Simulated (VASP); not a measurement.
## Co2Ge: cell size and functional

Which functional gives which lattice for Co2Ge? The starting structure is a computed structure from the Materials Project. The first relaxation on each setting starts from this cell expanded by 3 % in volume.

Method: Kohn-Sham DFT with plane waves and PAW; PBEsol, LDA, PBE, PBEsol + D3(BJ), r2SCAN and r2SCAN + rVV10, in VASP 6.6.1.

### 1. The starting structure

The structure is hexagonal, space group P6_3/mmc (No. 194). Conventional cell: a = 4.005 Å, b = 4.005 Å, c = 5.015 Å, α = 90.00°, β = 90.00°, γ = 120.00°. Ge has 11 Co at 2.31 to 2.63 Å nearest. Nearest to Co lie 5 Ge at 2.31 to 2.51 Å and 6 Co at 2.63 Å. Co has 8 Co at 2.51 to 2.63 Å and 6 Ge at 2.63 Å nearest. Farther neighbours are not listed.

Coordinates:

```cif
data_structure
_symmetry_space_group_name_H-M 'P 1'
_symmetry_Int_Tables_number 1
_cell_length_a 4.0053
_cell_length_b 4.0053
_cell_length_c 5.0150
_cell_angle_alpha 90.000
_cell_angle_beta 90.000
_cell_angle_gamma 120.000
_cell_volume 69.67
loop_
_atom_site_label
_atom_site_type_symbol
_atom_site_fract_x
_atom_site_fract_y
_atom_site_fract_z
_atom_site_occupancy
Ge1 Ge 0.66667 0.33333 0.75000 1
Ge2 Ge 0.33333 0.66667 0.25000 1
Co3 Co 0.33333 0.66667 0.75000 1
Co4 Co 0.00000 0.00000 0.00000 1
Co5 Co 0.00000 0.00000 0.50000 1
Co6 Co 0.66667 0.33333 0.25000 1
```

### 2. Relaxation with PBEsol

PBEsol restores the gradient expansion of exchange and is tuned for the cells of solids. This run starts from the cell of an earlier relaxation, which isn't shown; the restart sets up the plane waves anew.

File INCAR:

```
SYSTEM = Co2Ge
PREC = Accurate
ENCUT = 450
EDIFF = 1E-06
NELM = 100
ISMEAR = 1
SIGMA = 0.15
LREAL = .FALSE.
ALGO = Normal
GGA = PS
NBANDS = 47
ISPIN = 2
MAGMOM = 0 0 2 2 2 2
LASPH = .TRUE.
LMAXMIX = 4
LORBIT = 11
LWAVE = .FALSE.
LCHARG = .FALSE.
KPAR = 8
IBRION = 2
NSW = 50
ISIF = 3
EDIFFG = -0.006
```

File POSCAR:

```
Co2Ge
1.0
    3.9470045158      0.0000000000      0.0000000000
   -1.9735022580      3.4182061796      0.0000000000
    0.0000000000      0.0000000000      4.9292462949
Ge Co
2 4
Direct
    0.6666666667      0.3333333333      0.7500000000
    0.3333333333      0.6666666667      0.2500000000
    0.3333333333      0.6666666667      0.7500000000
    0.0000000000      0.0000000000      0.0000000000
    0.0000000000      0.0000000000      0.5000000000
    0.6666666667      0.3333333333      0.2500000000
```

File KPOINTS:

```
Automatic mesh
0
Gamma
9 9 6
0 0 0
```

The projector-augmented-wave data sets are Ge_d and Co (PBE family, release 64).

The run is started by

```console
$ mpirun -np 8 vasp_std
```

Log:

```text
[banner, memory and clock lines left out]
running    8 mpi-ranks, on    1 nodes
 distrk:  each k-point on    1 cores,    8 groups
 distr:  one band on    1 cores,    1 groups

 POSCAR found type information on POSCAR GeCo
 POSCAR found :  2 types and       6 ions
|                                                                             |
|           W    W    AA    RRRRR   N    N  II  N    N   GGGG   !!!           |
|           W    W   A  A   R    R  NN   N  II  NN   N  G    G  !!!           |
|           W    W  A    A  R    R  N N  N  II  N N  N  G       !!!           |
|           W WW W  AAAAAA  RRRRR   N  N N  II  N  N N  G  GGG   !            |
|           WW  WW  A    A  R   R   N   NN  II  N   NN  G    G                |
|           W    W  A    A  R    R  N    N  II  N    N   GGGG   !!!           |
|                                                                             |
|     For optimal performance we recommend to set                             |
|       NCORE = 2 up to number-of-cores-per-socket                            |
|     NCORE specifies how many cores store one orbital (NPAR=cpu/NCORE).      |
|     This setting can greatly improve the performance of VASP for DFT.       |
|     The default, NCORE=1 might be grossly inefficient on modern             |
|     multi-core architectures or massively parallel machines. Do your        |
|     Unfortunately you need to use the default for GW and RPA                |
|     calculations (for HF NCORE is supported but not extensively tested      |
|     yet).                                                                   |
|                                                                             |

|                                                                             |
|               ----> ADVICE to this user running VASP <----                  |
|                                                                             |
|     You enforced a specific xc type in the INCAR file but a different       |
|     [... a line on the potential file left out ...]
|     I HOPE YOU KNOW WHAT YOU ARE DOING!                                     |
|                                                                             |

 LDA part: xc-table for (Slater+PW92), standard interpolation
 POSCAR, INCAR and KPOINTS ok, starting setup
 FFT: planning ... GRIDC
 FFT: planning ... GRID_SOFT
 FFT: planning ... GRID
 WAVECAR not read
 entering main loop
       N       E                     dE             d eps       ncg     rms          rms(c)
DAV:   1     0.542582957471E+03    0.54258E+03   -0.23869E+04 11095   0.303E+03
DAV:   2     0.486543335829E+02   -0.49393E+03   -0.45723E+03  9031   0.622E+02
DAV:   3    -0.410524568657E+02   -0.89707E+02   -0.85169E+02  9248   0.188E+02
DAV:   4    -0.459638952755E+02   -0.49114E+01   -0.48904E+01 10154   0.524E+01
DAV:   5    -0.460802247610E+02   -0.11633E+00   -0.11631E+00 11805   0.755E+00    0.252E+01
DAV:   6    -0.534868480765E+02   -0.74066E+01   -0.73273E+01 11913   0.968E+01    0.391E+01
DAV:   7    -0.468506881819E+02    0.66362E+01   -0.35455E+01 10012   0.959E+01    0.243E+01
DAV:   8    -0.419025119650E+02    0.49482E+01   -0.11048E+01 10499   0.563E+01    0.900E+00
DAV:   9    -0.418234360721E+02    0.79076E-01   -0.29397E+00 11120   0.211E+01    0.375E+00
DAV:  10    -0.418363123919E+02   -0.12876E-01   -0.64366E-01 10590   0.102E+01    0.304E+00
DAV:  11    -0.418051997057E+02    0.31113E-01   -0.11010E-01 11256   0.536E+00    0.112E+00
DAV:  12    -0.418138247753E+02   -0.86251E-02   -0.26810E-02 10670   0.139E+00    0.638E-01
DAV:  13    -0.418174725829E+02   -0.36478E-02   -0.57142E-03 13114   0.937E-01    0.408E-01
DAV:  14    -0.418191971334E+02   -0.17246E-02   -0.25807E-03 13699   0.471E-01    0.209E-01
DAV:  15    -0.418199267976E+02   -0.72966E-03   -0.98321E-04 12309   0.310E-01    0.131E-01
DAV:  16    -0.418202663564E+02   -0.33956E-03   -0.49808E-04 11241   0.210E-01    0.891E-02
DAV:  17    -0.418204696051E+02   -0.20325E-03   -0.32071E-04 10866   0.168E-01    0.578E-02
DAV:  18    -0.418205749513E+02   -0.10535E-03   -0.32908E-04 10822   0.197E-01    0.375E-02
DAV:  19    -0.418206040079E+02   -0.29057E-04   -0.97964E-05 10615   0.103E-01    0.267E-02
DAV:  20    -0.418206099702E+02   -0.59623E-05   -0.25163E-05 10785   0.457E-02    0.154E-02
DAV:  21    -0.418206104008E+02   -0.43051E-06   -0.58766E-06  9251   0.181E-02
   1 F= -.41820610E+02 E0= -.41820844E+02  d E =-.418206E+02  mag=     0.0009
[...]
2 F= -.41820575E+02 E0= -.41820798E+02  d E =0.356063E-04  mag=     0.0003
[...]
3 F= -.41820620E+02 E0= -.41820848E+02  d E =-.985412E-05  mag=     0.0001
[...]
4 F= -.41820625E+02 E0= -.41820857E+02  d E =-.142026E-04  mag=     0.0001
 curvature:  -0.15 expect dE=-0.485E-05 dE for cont linesearch -0.482E-05
 ZBRENT: interpolating
 opt :   0.4083  next Energy=   -41.820627 (dE=-0.170E-04)
 bond charge predicted
       N       E                     dE             d eps       ncg     rms          rms(c)
DAV:   1    -0.418206421077E+02   -0.16698E-04   -0.20977E-04 10712   0.181E-01    0.329E-02
DAV:   2    -0.418206362318E+02    0.58760E-05   -0.71745E-05 10100   0.112E-01    0.261E-02
DAV:   3    -0.418206435425E+02   -0.73108E-05   -0.42399E-05  9726   0.129E-01    0.543E-02
DAV:   4    -0.418206254651E+02    0.18077E-04   -0.21463E-05  9322   0.993E-02    0.913E-03
DAV:   5    -0.418206243900E+02    0.10750E-05   -0.26044E-06  7344   0.177E-02    0.277E-03
DAV:   6    -0.418206243480E+02    0.42031E-07   -0.26851E-07  4612   0.638E-03
   5 F= -.41820624E+02 E0= -.41820855E+02  d E =-.139472E-04  mag=     0.0000
 curvature:  -0.09 expect dE=-0.132E-05 dE for cont linesearch -0.115E-05
 trial: gam= 0.00000 g(F)=  0.233E-45 g(S)=  0.148E-04 ort =-0.363E-04 (trialstep = 0.882E+00)
 search vector abs. value=  0.148E-04
 reached required accuracy - stopping structural energy minimisation
```

Elapsed: 1.9 min, on 8 MPI ranks of Intel Xeon Platinum 8375C at 2.90GHz (Ice Lake), shared host; peak memory 2.7 GiB; 15 min of CPU time.

Lines that name or quote the potential files are left out of all logs, and their timing lines are given in words.

OUTCAR, selected parts (step 2):

```text
ion  position               nearest neighbor table
   1  0.667  0.333  0.750-   3 2.28   3 2.28   3 2.28   6 2.46   6 2.46   5 2.59   4 2.59   4 2.59
                             5 2.59   4 2.59   5 2.59
   2  0.333  0.667  0.250-   6 2.28   6 2.28   6 2.28   3 2.46   3 2.46   5 2.59   4 2.59   5 2.59
                             4 2.59   5 2.59   4 2.59
   3  0.333  0.667  0.750-   1 2.28   1 2.28   1 2.28   2 2.46   2 2.46   4 2.59   5 2.59   5 2.59
                             4 2.59   5 2.59   4 2.59
   4  0.000  0.000  0.000-   5 2.46   5 2.46   3 2.59   1 2.59   6 2.59   2 2.59   1 2.59   6 2.59
                             2 2.59   3 2.59   1 2.59   6 2.59   2 2.59   3 2.59
   5  0.000  0.000  0.500-   4 2.46   4 2.46   3 2.59   1 2.59   6 2.59   2 2.59   1 2.59   6 2.59
                             2 2.59   3 2.59   1 2.59   6 2.59   2 2.59   3 2.59
   6  0.667  0.333  0.250-   2 2.28   2 2.28   2 2.28   1 2.46   1 2.46   4 2.59   5 2.59   4 2.59
                             5 2.59   4 2.59   5 2.59

  LATTYP: Found a hexagonal cell.
 ALAT       =     3.9470045158
 C/A-ratio  =     1.2488575260

 Subroutine GETGRP returns: Found 24 space group operations
 (whereof 12 operations were pure point group operations)

The static configuration has the point symmetry D_3d.
 The point group associated with its full space group is D_6h.

 Found     48 irreducible k-points:

   k-points           NKPTS =     48   k-points in BZ     NKDIM =     48   number of bands    NBANDS=     47

   dimension x,y,z NGX =    28 NGY =   28 NGZ =   36
   dimension x,y,z NGXF=    56 NGYF=   56 NGZF=   72

   ENCUT  =  450.0 eV  33.07 Ry    5.75 a.u.   6.83  6.83  8.53*2*pi/ulx,y,z

   NELECT =      64.0000    total number of electrons

 k-points in reciprocal lattice and weights: Automatic mesh
   0.00000000  0.00000000  0.00000000       0.002
   0.11111111  0.00000000  0.00000000       0.012
   0.22222222  0.00000000  0.00000000       0.012
   0.33333333  0.00000000  0.00000000       0.012
   0.44444444  0.00000000  0.00000000       0.012
   0.11111111  0.11111111  0.00000000       0.012
   0.22222222  0.11111111  0.00000000       0.025
   0.33333333  0.11111111  0.00000000       0.025
   0.44444444  0.11111111  0.00000000       0.012
[...]
0.33333333  0.22222222  0.50000000       0.025
   0.33333333  0.33333333  0.50000000       0.004

 average (electrostatic) potential at core
       1 -67.8833       2 -67.8833       3 -77.1234       4 -77.0741       5 -77.0741
       6 -77.1234

 E-fermi :  10.8473

 spin component 1
 k-point     1 :       0.0000    0.0000    0.0000
  band No.  band energies     occupation
    ...
     26      10.3773      1.00004
     27      10.3773      1.00004
     28      10.4634      1.00089
     29      10.4634      1.00089
     30      10.7049      1.01900
     31      11.1555     -0.00668
     32      11.1555     -0.00668
     33      11.8757     -0.00000
     34      13.8801      0.00000
     35      14.4329      0.00000
    ...

 k-point     2 :       0.1111    0.0000    0.0000
  band No.  band energies     occupation
    ...
     26      10.3521      1.00002
     27      10.3560      1.00002
     28      10.3611      1.00002
     29      10.3794      1.00005
     30      10.7532      0.93171
     31      11.0866     -0.02328
     32      11.1340     -0.01054
     33      11.8105     -0.00000
     34      12.9182     -0.00000
     35      13.2809     -0.00000
    ...

 k-point     3 :       0.2222    0.0000    0.0000
  band No.  band energies     occupation
    ...
     26      10.0678      1.00000
     27      10.2336      1.00000
     28      10.2770      1.00000
     29      10.3606      1.00002
     30      10.7242      0.99511
     31      10.9289      0.10665
     32      11.0954     -0.02060
     33      11.6128     -0.00000
     34      11.6500     -0.00000
     35      12.0562     -0.00000
    ...

 k-point     4 :       0.3333    0.0000    0.0000
  band No.  band energies     occupation
    ...
     28      10.2104      1.00000
     29      10.3041      1.00000
     30      10.5320      1.00568
     31      10.8102      0.70243
     32      10.8161      0.67185
     33      11.0773     -0.02613
     34      11.0782     -0.02586
     35      11.4259     -0.00000
     36      13.0949     -0.00000
     37      13.8372     -0.00000
    ...

 k-point     5 :       0.4444    0.0000    0.0000
  band No.  band energies     occupation
    ...
     29      10.2788      1.00000
     30      10.3164      1.00000
     31      10.4714      1.00113
     32      10.5521      1.00886
     33      10.7225      0.99779
     34      11.0796     -0.02542
     35      11.2223     -0.00116
     36      12.6870     -0.00000
     37      13.5835     -0.00000
     38      15.0903      0.00000
    ...

 k-point     6 :       0.1111    0.1111    0.0000
  band No.  band energies     occupation
    ...
     26      10.1868      1.00000
     27      10.2536      1.00000
     28      10.3167      1.00000
     29      10.3582      1.00002
     30      10.7473      0.94764
     31      10.9650      0.01390
     32      11.1044     -0.01794
     33      11.7130     -0.00000
     34      12.0948     -0.00000
     35      12.1079     -0.00000
    ...

  Total        0.0285786      0.0285786      0.0142248     -0.0000000      0.0000000      0.0000000
  in kB        0.6889427      0.6889427      0.3429170     -0.0000000      0.0000000      0.0000000
  external PRESSURE =       0.5736008 kB  Pullay stress =       0.0000000 kB

  energy-cutoff  :      450.00
  volume of cell :       66.46
      direct lattice vectors                 reciprocal lattice vectors
     3.946220169  0.000000000  0.000000000     0.253407047  0.146304627 -0.000000000
    -1.973110084  3.417526915  0.000000000    -0.000000000  0.292609254 -0.000000000
     0.000000000  0.000000000  4.928049425    -0.000000000 -0.000000000  0.202920043

 POSITION                                       TOTAL-FORCE (eV/Angst)
 -----------------------------------------------------------------------------------
      1.97311      1.13918      3.69604         0.000000     -0.000000     -0.000000
     -0.00000      2.27835      1.23201        -0.000000      0.000000      0.000000
     -0.00000      2.27835      3.69604        -0.000000     -0.000000      0.000000
      0.00000      0.00000      0.00000        -0.000000     -0.000000      0.000000
      0.00000      0.00000      2.46402        -0.000000     -0.000000      0.000000
      1.97311      1.13918      1.23201        -0.000000     -0.000000      0.000000
 -----------------------------------------------------------------------------------
    total drift:                               -0.000000      0.000000      0.000000

  FREE ENERGIE OF THE ION-ELECTRON SYSTEM (eV)
  ---------------------------------------------------
  free  energy   TOTEN  =       -41.8206243480 eV

  energy  without entropy=      -41.8213152676  energy(sigma->0) =      -41.82085465

 reached required accuracy - stopping structural energy minimisation

 total charge
# of ion       s       p       d       tot
------------------------------------------
    1        1.090   1.336  10.162  12.587
    2        1.090   1.336  10.162  12.587
    3        0.457   0.554   7.562   8.573
    4        0.402   0.508   7.426   8.336
    5        0.402   0.508   7.426   8.336
    6        0.457   0.554   7.562   8.573
--------------------------------------------------
tot          3.898   4.795  50.299  58.992

 magnetization (x)
# of ion       s       p       d       tot
------------------------------------------
    1       -0.000  -0.000  -0.000  -0.000
    2       -0.000  -0.000  -0.000  -0.000
    3       -0.000   0.000   0.000   0.000
    4       -0.000  -0.000   0.000   0.000
    5       -0.000  -0.000   0.000   0.000
    6       -0.000   0.000   0.000   0.000
--------------------------------------------------
tot         -0.000  -0.000   0.000   0.000

[... 6 further parts left out ...]
```

The moments of the start collapse, so the state is non-magnetic; other starts or orders were not tried. The PAW data sets were made with PBE, which is usual practice but a small mismatch for other functionals. The run keeps the 24 symmetry operations of its start, so it cannot find a distortion of lower symmetry.

With PBEsol the relaxed cell holds 11.077 Å³ an atom, -4.61 % against the starting cell, with a = 3.946 Å and c = 4.928 Å.

[end of part 1 of 3]

[Lines on the potential files, build, host, timing and source positions are cut from VASP's logs without a mark.]

[Logs are printed without paths, hosts, clocks, repeated set-up lines and the standing remarks that a program may print on its own settings, such as how far it seeks lower states.]

[Hosts, paths, dates, database ids (printed as entryN), source tags and the programs' standing remarks are cut or masked in the printed files.]
